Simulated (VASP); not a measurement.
# Al4Ag3 in VASP: a series of runs

One slab, Al4Ag3, is run at these levels: PBEsol, PBE+D3(BJ); tasks: relaxation of the atoms.

All numbers are computed with VASP 6.6.1; they aren't measurements. Logs are shortened: lines on timing, memory, paths and dates and some standing lists are left out, and cuts for length are marked.

### 1 The undisturbed slab

The cell holds a slab with vacuum, 7 atoms: a = 2.926 Å, b = 2.926 Å, c = 28.283 Å, α = 90.00°, β = 90.00°, γ = 120.00°.

### 2 Relaxation of the atoms, PBEsol (the (0 0 1) slab of AlAg, cut from the database cell, not relaxed)

The input, INCAR:

```
SYSTEM = Al4Ag3
PREC = Accurate
ENCUT = 520
EDIFF = 1E-7
ISMEAR = 0
SIGMA = 0.05
LREAL = .FALSE.
LASPH = .TRUE.
NELM = 60
ALGO = Normal
ISIF = 2
LWAVE = .FALSE.
LCHARG = .FALSE.
LDIPOL = .TRUE.
IDIPOL = 3
DIPOL = 0.5 0.5 0.500
GGA = PS
IBRION = 2
NSW = 40
EDIFFG = -0.005
```

The input, KPOINTS:

```
regular mesh
0
G
  10 10 1
  0 0 0
```

The input, POSCAR:

```
Al4Ag3
1.0
    2.9263865524      0.0000000000      0.0000000000
   -1.4631932762      2.5343250957      0.0000000000
    0.0000000000      0.0000000000     28.2828132900
Al Ag
4 3
Selective dynamics
Direct
    0.0000000000      0.0000000000      0.2651787120  F F F
    0.0000000000      0.0000000000      0.4217262373  F F F
    0.0000000000      0.0000000000      0.5782737627  T T T
    0.0000000000      0.0000000000      0.7348212880  T T T
    0.6666666700      0.3333333400      0.3434524747  F F F
    0.6666666700      0.3333333400      0.5000000000  T T T
    0.6666666700      0.3333333400      0.6565475253  T T T
```

Potentials or basis: VASP PAW PBE potentials, release 64 (Al, Ag).

Launch:

```bash
cat potpaw_PBE.64/Al/POTCAR potpaw_PBE.64/Ag/POTCAR > POTCAR
mpirun -np 1 vasp_std > vasp.out
```

OUTCAR:

```text
SYSTEM = Al4Ag3
   PREC = Accurate
   ENCUT = 520
   EDIFF = 1E-7
   ISMEAR = 0
   LREAL = .FALSE.
   LASPH = .TRUE.
   NELM = 60
   ISIF = 2
   GGA = PS
   IBRION = 2
   NSW = 40
   EDIFFG = -0.005

 ion  position               nearest neighbor table
   1  0.000  0.000  0.265-   5 2.78   5 2.78   5 2.78
   2  0.000  0.000  0.422-   5 2.78   6 2.78   5 2.78   5 2.78   6 2.78   6 2.78
   3  0.000  0.000  0.578-   7 2.78   6 2.78   7 2.78   7 2.78   6 2.78   6 2.78
   4  0.000  0.000  0.735-   7 2.78   7 2.78   7 2.78
   5  0.667  0.333  0.343-   2 2.78   1 2.78   2 2.78   2 2.78   1 2.78   1 2.78
   6  0.667  0.333  0.500-   2 2.78   3 2.78   2 2.78   3 2.78   2 2.78   3 2.78
   7  0.667  0.333  0.657-   3 2.78   4 2.78   3 2.78   3 2.78   4 2.78   4 2.78

  LATTYP: Found a hexagonal cell.
 ALAT       =     2.9263865524
 C/A-ratio  =     9.6647564440

  Lattice vectors:

 A1 = (   2.9263865524,   0.0000000000,   0.0000000000)
 A2 = (  -1.4631932762,   2.5343250957,   0.0000000000)
 A3 = (   0.0000000000,   0.0000000000,  28.2828132900)

Analysis of symmetry for initial positions (statically):
=====================================================================
 Subroutine PRICEL returns:
 Original cell was already a primitive cell.

 Routine SETGRP: Setting up the symmetry group for a
 hexagonal supercell.

 Subroutine GETGRP returns: Found 12 space group operations
 (whereof 12 operations were pure point group operations)
 out of a pool of 24 trial point group operations.

The static configuration has the point symmetry D_3h.

Analysis of symmetry for dynamics (positions and initial velocities):
=====================================================================
 Subroutine PRICEL returns:
 Original cell was already a primitive cell.

 Routine SETGRP: Setting up the symmetry group for a
 hexagonal supercell.

 Subroutine GETGRP returns: Found 12 space group operations
 (whereof 12 operations were pure point group operations)
 out of a pool of 24 trial point group operations.

The dynamic configuration has the point symmetry D_3h.

Analysis of constrained symmetry for selective dynamics:
=====================================================================
 Subroutine PRICEL returns:
 Original cell was already a primitive cell.

 Routine SETGRP: Setting up the symmetry group for a
 hexagonal supercell.

 Subroutine GETGRP returns: Found  6 space group operations
 (whereof  6 operations were pure point group operations)
 out of a pool of 24 trial point group operations.

The constrained configuration has the point symmetry C_3v.

 Subroutine INISYM returns: Found  6 space group operations
 (whereof  6 operations are pure point group operations),
 and found     1 'primitive' translations

----------------------------------------------------------------------------------------

                                     Primitive cell

  volume of cell :     209.7571

  direct lattice vectors                    reciprocal lattice vectors
     2.926386552  0.000000000  0.000000000     0.341718355  0.197291184  0.000000000
    -1.463193276  2.534325096  0.000000000     0.000000000  0.394582369  0.000000000
     0.000000000  0.000000000 28.282813290     0.000000000  0.000000000  0.035357162

  length of vectors
     2.926386552  2.926386552 28.282813290     0.394582369  0.394582369  0.035357162

  position of ions in fractional coordinates (direct lattice)
     0.000000000  0.000000000  0.265178712
     0.000000000  0.000000000  0.421726237
     0.000000000  0.000000000  0.578273763
     0.000000000  0.000000000  0.734821288
     0.666666670  0.333333340  0.343452475
     0.666666670  0.333333340  0.500000000
     0.666666670  0.333333340  0.656547525

  ion indices of the primitive-cell ions
   primitive index   ion index
                 1           1
                 2           2
                 3           3
[... 71 lines left out ...]
   ISIF   =      2    stress and relaxation
   ISYM   =      2    0-nonsym 1-usesym 2-fastsym
   POTIM  = 0.5000    time-step for ionic-motion
   TEBEG  =    0.0;   TEEND  =   0.0 temperature during run
   PSTRESS=    0.0 pullay stress
   NELECT =      45.0000    total number of electrons
   NUPDOWN=      -1.0000    fix difference up-down
   EMIN   =  10.00;   EMAX   =-10.00  energy-range for DOS
   EFERMI =   0.00;   METHOD = LEGACY
   ISMEAR =     0;   SIGMA  =   0.05  broadening in eV -4-tet -1-fermi 0-gaus
   EFERMI_NEDOS =   21; number of points for ismear=-14 and -15
   IALGO  =     38    algorithm
   IMIX   =      4    mixing-type and parameters
     AMIX     =   0.40;   BMIX     =  1.00
     AMIX_MAG =   1.60;   BMIX_MAG =  1.00
  volume/ion in A,a.u.               =      29.97       202.22
  Fermi-wavevector in a.u.,A,eV,Ry     =   0.980032  1.851991 13.067881  0.960462
  Thomas-Fermi vector in A             =   2.110931
   LORBIT       =      0    0 simple, 1 ext, 2 COOP (PROOUT), +10 PAW based schemes
   GGA     = PS    functional components
   LHFCALC =     F    Hartree Fock is set to
   AEXX    =    0.0000 exact exchange contribution
   IVDW    =     0    specifies the selected vdW correction
   LEPSILON=     F    determine dielectric tensor
   LRPA    =     F    only Hartree local field effects (RPA)
 conjugate gradient relaxation of ions
 non-spin polarized calculation
 Gauss-broadening in eV      SIGMA  =   0.05
  energy-cutoff  :      520.00
  volume of cell :      209.76
 maximum number of plane-waves:      5739
 NGX is ok and might be reduce to    24
   NGX = 11   NGY = 11   NGZ =105

--------------------------------------- Ionic step        1  -------------------------------------------

 number of electron      45.0000006 magnetization

 Free energy of the ion-electron system (eV)
  ---------------------------------------------------
  ext. energy  EPLUGINS =         0.00000000
  ---------------------------------------------------
  free energy    TOTEN  =       -25.64404695 eV

  energy without entropy =      -25.63274397  energy(sigma->0) =      -25.63839546

------------------------ aborting loop because EDIFF is reached ----------------------------------------

  FORCE on cell =-STRESS in cart. coord.  units (eV):
  Direction    XX          YY          ZZ          XY          YZ          ZX
  --------------------------------------------------------------------------------------
  -------------------------------------------------------------------------------------
  Total       -3.4301531     -3.4301531      0.5810479      0.0000000      0.0000000      0.0000000
  in kB      -26.2003721    -26.2003721      4.4381898      0.0000000      0.0000000      0.0000000
  external PRESSURE =     -15.9875181 kB  Pullay stress =       0.0000000 kB
[... 63 lines left out ...]
  FREE ENERGIE OF THE ION-ELECTRON SYSTEM (eV)
  ---------------------------------------------------
  free  energy   TOTEN  =       -25.6513646034 eV

  energy  without entropy=      -25.6399528041  energy(sigma->0) =      -25.64565870

 dipolmoment           0.000000      0.000000      0.002164 electrons x Angstroem

--------------------------------------- Ionic step        3  -------------------------------------------

 number of electron      45.0000004 magnetization

------------------------ aborting loop because EDIFF is reached ----------------------------------------
[... 30 lines left out ...]
  FREE ENERGIE OF THE ION-ELECTRON SYSTEM (eV)
  ---------------------------------------------------
  free  energy   TOTEN  =       -25.6595669552 eV

  energy  without entropy=      -25.6479139353  energy(sigma->0) =      -25.65374045

[... ionic steps 4 to 14 ...]

--------------------------------------- Ionic step       15  -------------------------------------------

 number of electron      45.0000011 magnetization

------------------------ aborting loop because EDIFF is reached ----------------------------------------
[... 38 lines left out ...]
 number of electron      45.0000012 magnetization

------------------------ aborting loop because EDIFF is reached ----------------------------------------

 vacuum level on the upper side and lower side of the slab       (xc-potential included)        -0.046         0.013

  FORCE on cell =-STRESS in cart. coord.  units (eV):
  Direction    XX          YY          ZZ          XY          YZ          ZX
  --------------------------------------------------------------------------------------
  -------------------------------------------------------------------------------------
  Total       -3.3197898     -3.3197898      0.4833903      0.0000000      0.0000000      0.0000000
  in kB      -25.3573900    -25.3573900      3.6922570      0.0000000      0.0000000      0.0000000
  external PRESSURE =     -15.6741743 kB  Pullay stress =       0.0000000 kB
[... 28 lines left out ...]
--------------------------------------- Ionic step       17  -------------------------------------------

 number of electron      45.0000012 magnetization

 dipolmoment           0.000000      0.000000     -0.002627 electrons x Angstroem

 Free energy of the ion-electron system (eV)
  ---------------------------------------------------
  ext. energy  EPLUGINS =         0.00000000
  ---------------------------------------------------
  free energy    TOTEN  =       -25.66172914 eV

  energy without entropy =      -25.64954025  energy(sigma->0) =      -25.65563469

 E-fermi :   2.8271     XC(G=0):  -6.8515

 val. band max:        2.8235849989   @ k =   0.3000   0.1000   0.0000
 cond. band min:       2.8372489750   @ k =   0.3000   0.2000   0.0000
 fundamental gap:      0.0136639761
 Fermi energy:         2.8270695027

 k-point     1 :       0.0000    0.0000    0.0000
  band No.  band energies     occupation
      1      -7.3520      2.00000
      2      -6.8235      2.00000
      3      -6.0433      2.00000
      4      -5.6803      2.00000
      5      -4.3567      2.00000
      6      -3.9607      2.00000
[... 409 lines left out ...]
     26       3.3472      0.00000
     27       4.0282      0.00000

------------------------ aborting loop because EDIFF is reached ----------------------------------------

 vacuum level on the upper side and lower side of the slab       (xc-potential included)        -0.113        -0.049

  FORCE on cell =-STRESS in cart. coord.  units (eV):
  Direction    XX          YY          ZZ          XY          YZ          ZX
  --------------------------------------------------------------------------------------
  -------------------------------------------------------------------------------------
  Total       -3.3332804     -3.3332804      0.4682540      0.0000000      0.0000000      0.0000000
  in kB      -25.4604347    -25.4604347      3.5766416      0.0000000      0.0000000      0.0000000
  external PRESSURE =     -15.7814092 kB  Pullay stress =       0.0000000 kB
[... 22 lines left out ...]
  FREE ENERGIE OF THE ION-ELECTRON SYSTEM (eV)
  ---------------------------------------------------
  free  energy   TOTEN  =       -25.6617291374 eV

  energy  without entropy=      -25.6495402499  energy(sigma->0) =      -25.65563469

 reached required accuracy - stopping structural energy minimisation

 vacuum level on the upper side and lower side of the slab         7.083         7.154
```

It took 17 min on 1 thread of Intel Xeon Platinum 8488C (Sapphire Rapids), shared host; peak memory 0.38 GiB.

Results:

```
Free energy               : -25.6617 eV
Energy gained by relaxing : 2.5 meV/atom
Ionic steps               : 17
Band gap on the k mesh    : none (metal or under the smearing width)
```

The path:
```
step  energy change (eV)  largest force (eV/Å)  pressure (GPa)
   1              0.0000                0.3113           -1.60
   2             -0.0073                0.3117           -1.66
   3             -0.0155                0.3127           -1.78
   4             -0.0155                0.3127           -1.78
   5             -0.0162                0.3129           -1.78
   6             -0.0165                0.3132           -1.79
   7             -0.0167                0.3142           -1.79
   8             -0.0169                0.3157           -1.78
   9             -0.0170                0.3159           -1.77
  10             -0.0172                0.3165           -1.74
  11             -0.0175                0.3176           -1.68
  12             -0.0176                0.3199           -1.55
  13             -0.0176                0.3189           -1.60
  14             -0.0175                0.3195           -1.56
  15             -0.0177                0.3191           -1.59
  16             -0.0177                0.3188           -1.57
  17             -0.0177                0.3189           -1.58
```

Final structure:
```
CELL_PARAMETERS angstrom
2.92639 0.00000 0.00000
-1.46319 2.53433 0.00000
0.00000 0.00000 28.28281
ATOMIC_POSITIONS crystal
Al 0.00000 0.00000 0.26518
Al 0.00000 0.00000 0.42173
Al 0.00000 0.00000 0.57605
Al 0.00000 0.00000 0.73500
Ag 0.66667 0.33333 0.34345
Ag 0.66667 0.33333 0.49893
Ag 0.66667 0.33333 0.65304
```

Caveat: the PAW data sets were made with another functional, which shifts forces and pressure a little.

### 3 Relaxation of the atoms, PBE+D3(BJ) (the (0 0 1) slab of AlAg, cut from the database cell, not relaxed)

The input, INCAR:

```
ALGO = Fast ; DIPOL = 0.5 0.5 0.500
EDIFF = 1E-6 ; EDIFFG = -0.005
ENCUT = 520 ; GGA = PE
IBRION = 2 ; IDIPOL = 3
ISIF = 2 ; ISMEAR = 0
IVDW = 12 ; LASPH = True
LCHARG = False ; LDIPOL = True
LREAL = False ; LWAVE = False
NELM = 60 ; NSW = 60
PREC = Accurate ; SIGMA = 0.05
```

The input, KPOINTS:

```
k-points
0
Gamma
  10 10 1
```

POSCAR is that of step 2.

Potentials or basis: VASP PAW PBE potentials, release 64 (Al, Ag).

Launch:

```bash
cat potpaw_PBE.64/Al/POTCAR potpaw_PBE.64/Ag/POTCAR > POTCAR
mpirun -np 1 vasp_std > vasp.out
```

OUTCAR:

```text
EDIFF = 1E-6
   EDIFFG = -0.005
   ENCUT = 520
   GGA = PE
   IBRION = 2
   ISIF = 2
   ISMEAR = 0
   IVDW = 12
   LASPH = True
   LREAL = False
   NELM = 60
   NSW = 60
   PREC = Accurate
 IVDW          = 12

 ion  position               nearest neighbor table
   1  0.000  0.000  0.265-   5 2.78   5 2.78   5 2.78
   2  0.000  0.000  0.422-   5 2.78   6 2.78   5 2.78   5 2.78   6 2.78   6 2.78
   3  0.000  0.000  0.578-   7 2.78   6 2.78   7 2.78   7 2.78   6 2.78   6 2.78
   4  0.000  0.000  0.735-   7 2.78   7 2.78   7 2.78
   5  0.667  0.333  0.343-   2 2.78   1 2.78   2 2.78   2 2.78   1 2.78   1 2.78
   6  0.667  0.333  0.500-   2 2.78   3 2.78   2 2.78   3 2.78   2 2.78   3 2.78
   7  0.667  0.333  0.657-   3 2.78   4 2.78   3 2.78   3 2.78   4 2.78   4 2.78

  LATTYP: Found a hexagonal cell.
 ALAT       =     2.9263865524
 C/A-ratio  =     9.6647564440

  Lattice vectors:

 A1 = (   2.9263865524,   0.0000000000,   0.0000000000)
[... 441 lines left out ...]
 cond. band min:       2.9223770506   @ k =   0.3000   0.1000   0.0000
 fundamental gap:      0.0231619691
 Fermi energy:         2.9204197608

 k-point     1 :       0.0000    0.0000    0.0000
  band No.  band energies     occupation
      1      -7.2397      2.00000
      2      -6.7078      2.00000
      3      -5.9293      2.00000
      4      -5.5862      2.00000
      5      -4.2323      2.00000
      6      -3.8520      2.00000
[... 409 lines left out ...]
     26       3.4228      0.00000
     27       4.0828      0.00000

------------------------ aborting loop because EDIFF is reached ----------------------------------------

 vacuum level on the upper side and lower side of the slab       (xc-potential included)        -0.056         0.030

 Edisp (eV)   -2.69931

 E8    (eV) :    -1.2170

  FORCE on cell =-STRESS in cart. coord.  units (eV):
  Direction    XX          YY          ZZ          XY          YZ          ZX
  --------------------------------------------------------------------------------------
  -------------------------------------------------------------------------------------
  Total      -3.39642    -3.39642     0.70904     0.00000     0.00000     0.00000
  in kB     -25.94274   -25.94274     5.41581     0.00000     0.00000     0.00000
  external pressure =      -15.49 kB  Pullay stress =        0.00 kB
[... 22 lines left out ...]
  FREE ENERGIE OF THE ION-ELECTRON SYSTEM (eV)
  ---------------------------------------------------
  free  energy   TOTEN  =       -25.1484122924 eV

  energy  without entropy=      -25.1358355622  energy(sigma->0) =      -25.14212393

 reached required accuracy - stopping structural energy minimisation

 vacuum level on the upper side and lower side of the slab         7.147         7.235
```

Run time: 14 min. Hardware: 1 thread of Intel Xeon Platinum 8488C (Sapphire Rapids), shared host; peak memory 0.41 GiB.

What came out:

```
Free energy                : -25.1484 eV
Energy gained by relaxing  : 3.9 meV/atom
Ionic steps                : 22
Band gap on the k mesh     : none (metal or under the smearing width)
Dispersion energy per atom : -0.386 eV
```

The path:
```csv
step,energy change (eV),largest force (eV/Å),pressure (GPa)
1,0.0000,0.3958,-1.44
2,-0.0123,0.3961,-1.52
3,-0.0248,0.3980,-1.67
4,-0.0249,0.3973,-1.66
5,-0.0263,0.3981,-1.67
6,-0.0267,0.3985,-1.69
7,-0.0271,0.3998,-1.69
8,-0.0272,0.4015,-1.70
9,-0.0273,0.4008,-1.68
10,-0.0273,0.4020,-1.68
11,-0.0275,0.4029,-1.65
12,-0.0275,0.4046,-1.59
13,-0.0275,0.4032,-1.58
14,-0.0275,0.4047,-1.58
15,-0.0275,0.4045,-1.57
16,-0.0276,0.4050,-1.57
17,-0.0276,0.4053,-1.55
18,-0.0276,0.4066,-1.55
19,-0.0276,0.4050,-1.55
20,-0.0276,0.4058,-1.55
21,-0.0276,0.4057,-1.55
22,-0.0276,0.4052,-1.55
```

Final structure:
```xyz
7
Lattice="2.9264 0.0000 0.0000 -1.4632 2.5343 0.0000 0.0000 0.0000 28.2828" Properties=species:S:1:pos:R:3 pbc="T T T"
Al    0.0000    0.0000    7.5000
Al    0.0000    0.0000   11.9276
Al    0.0000    0.0000   16.2919
Al    0.0000    0.0000   20.8230
Ag    1.4632    0.8448    9.7138
Ag    1.4632    0.8448   14.1110
Ag    1.4632    0.8448   18.4714
```
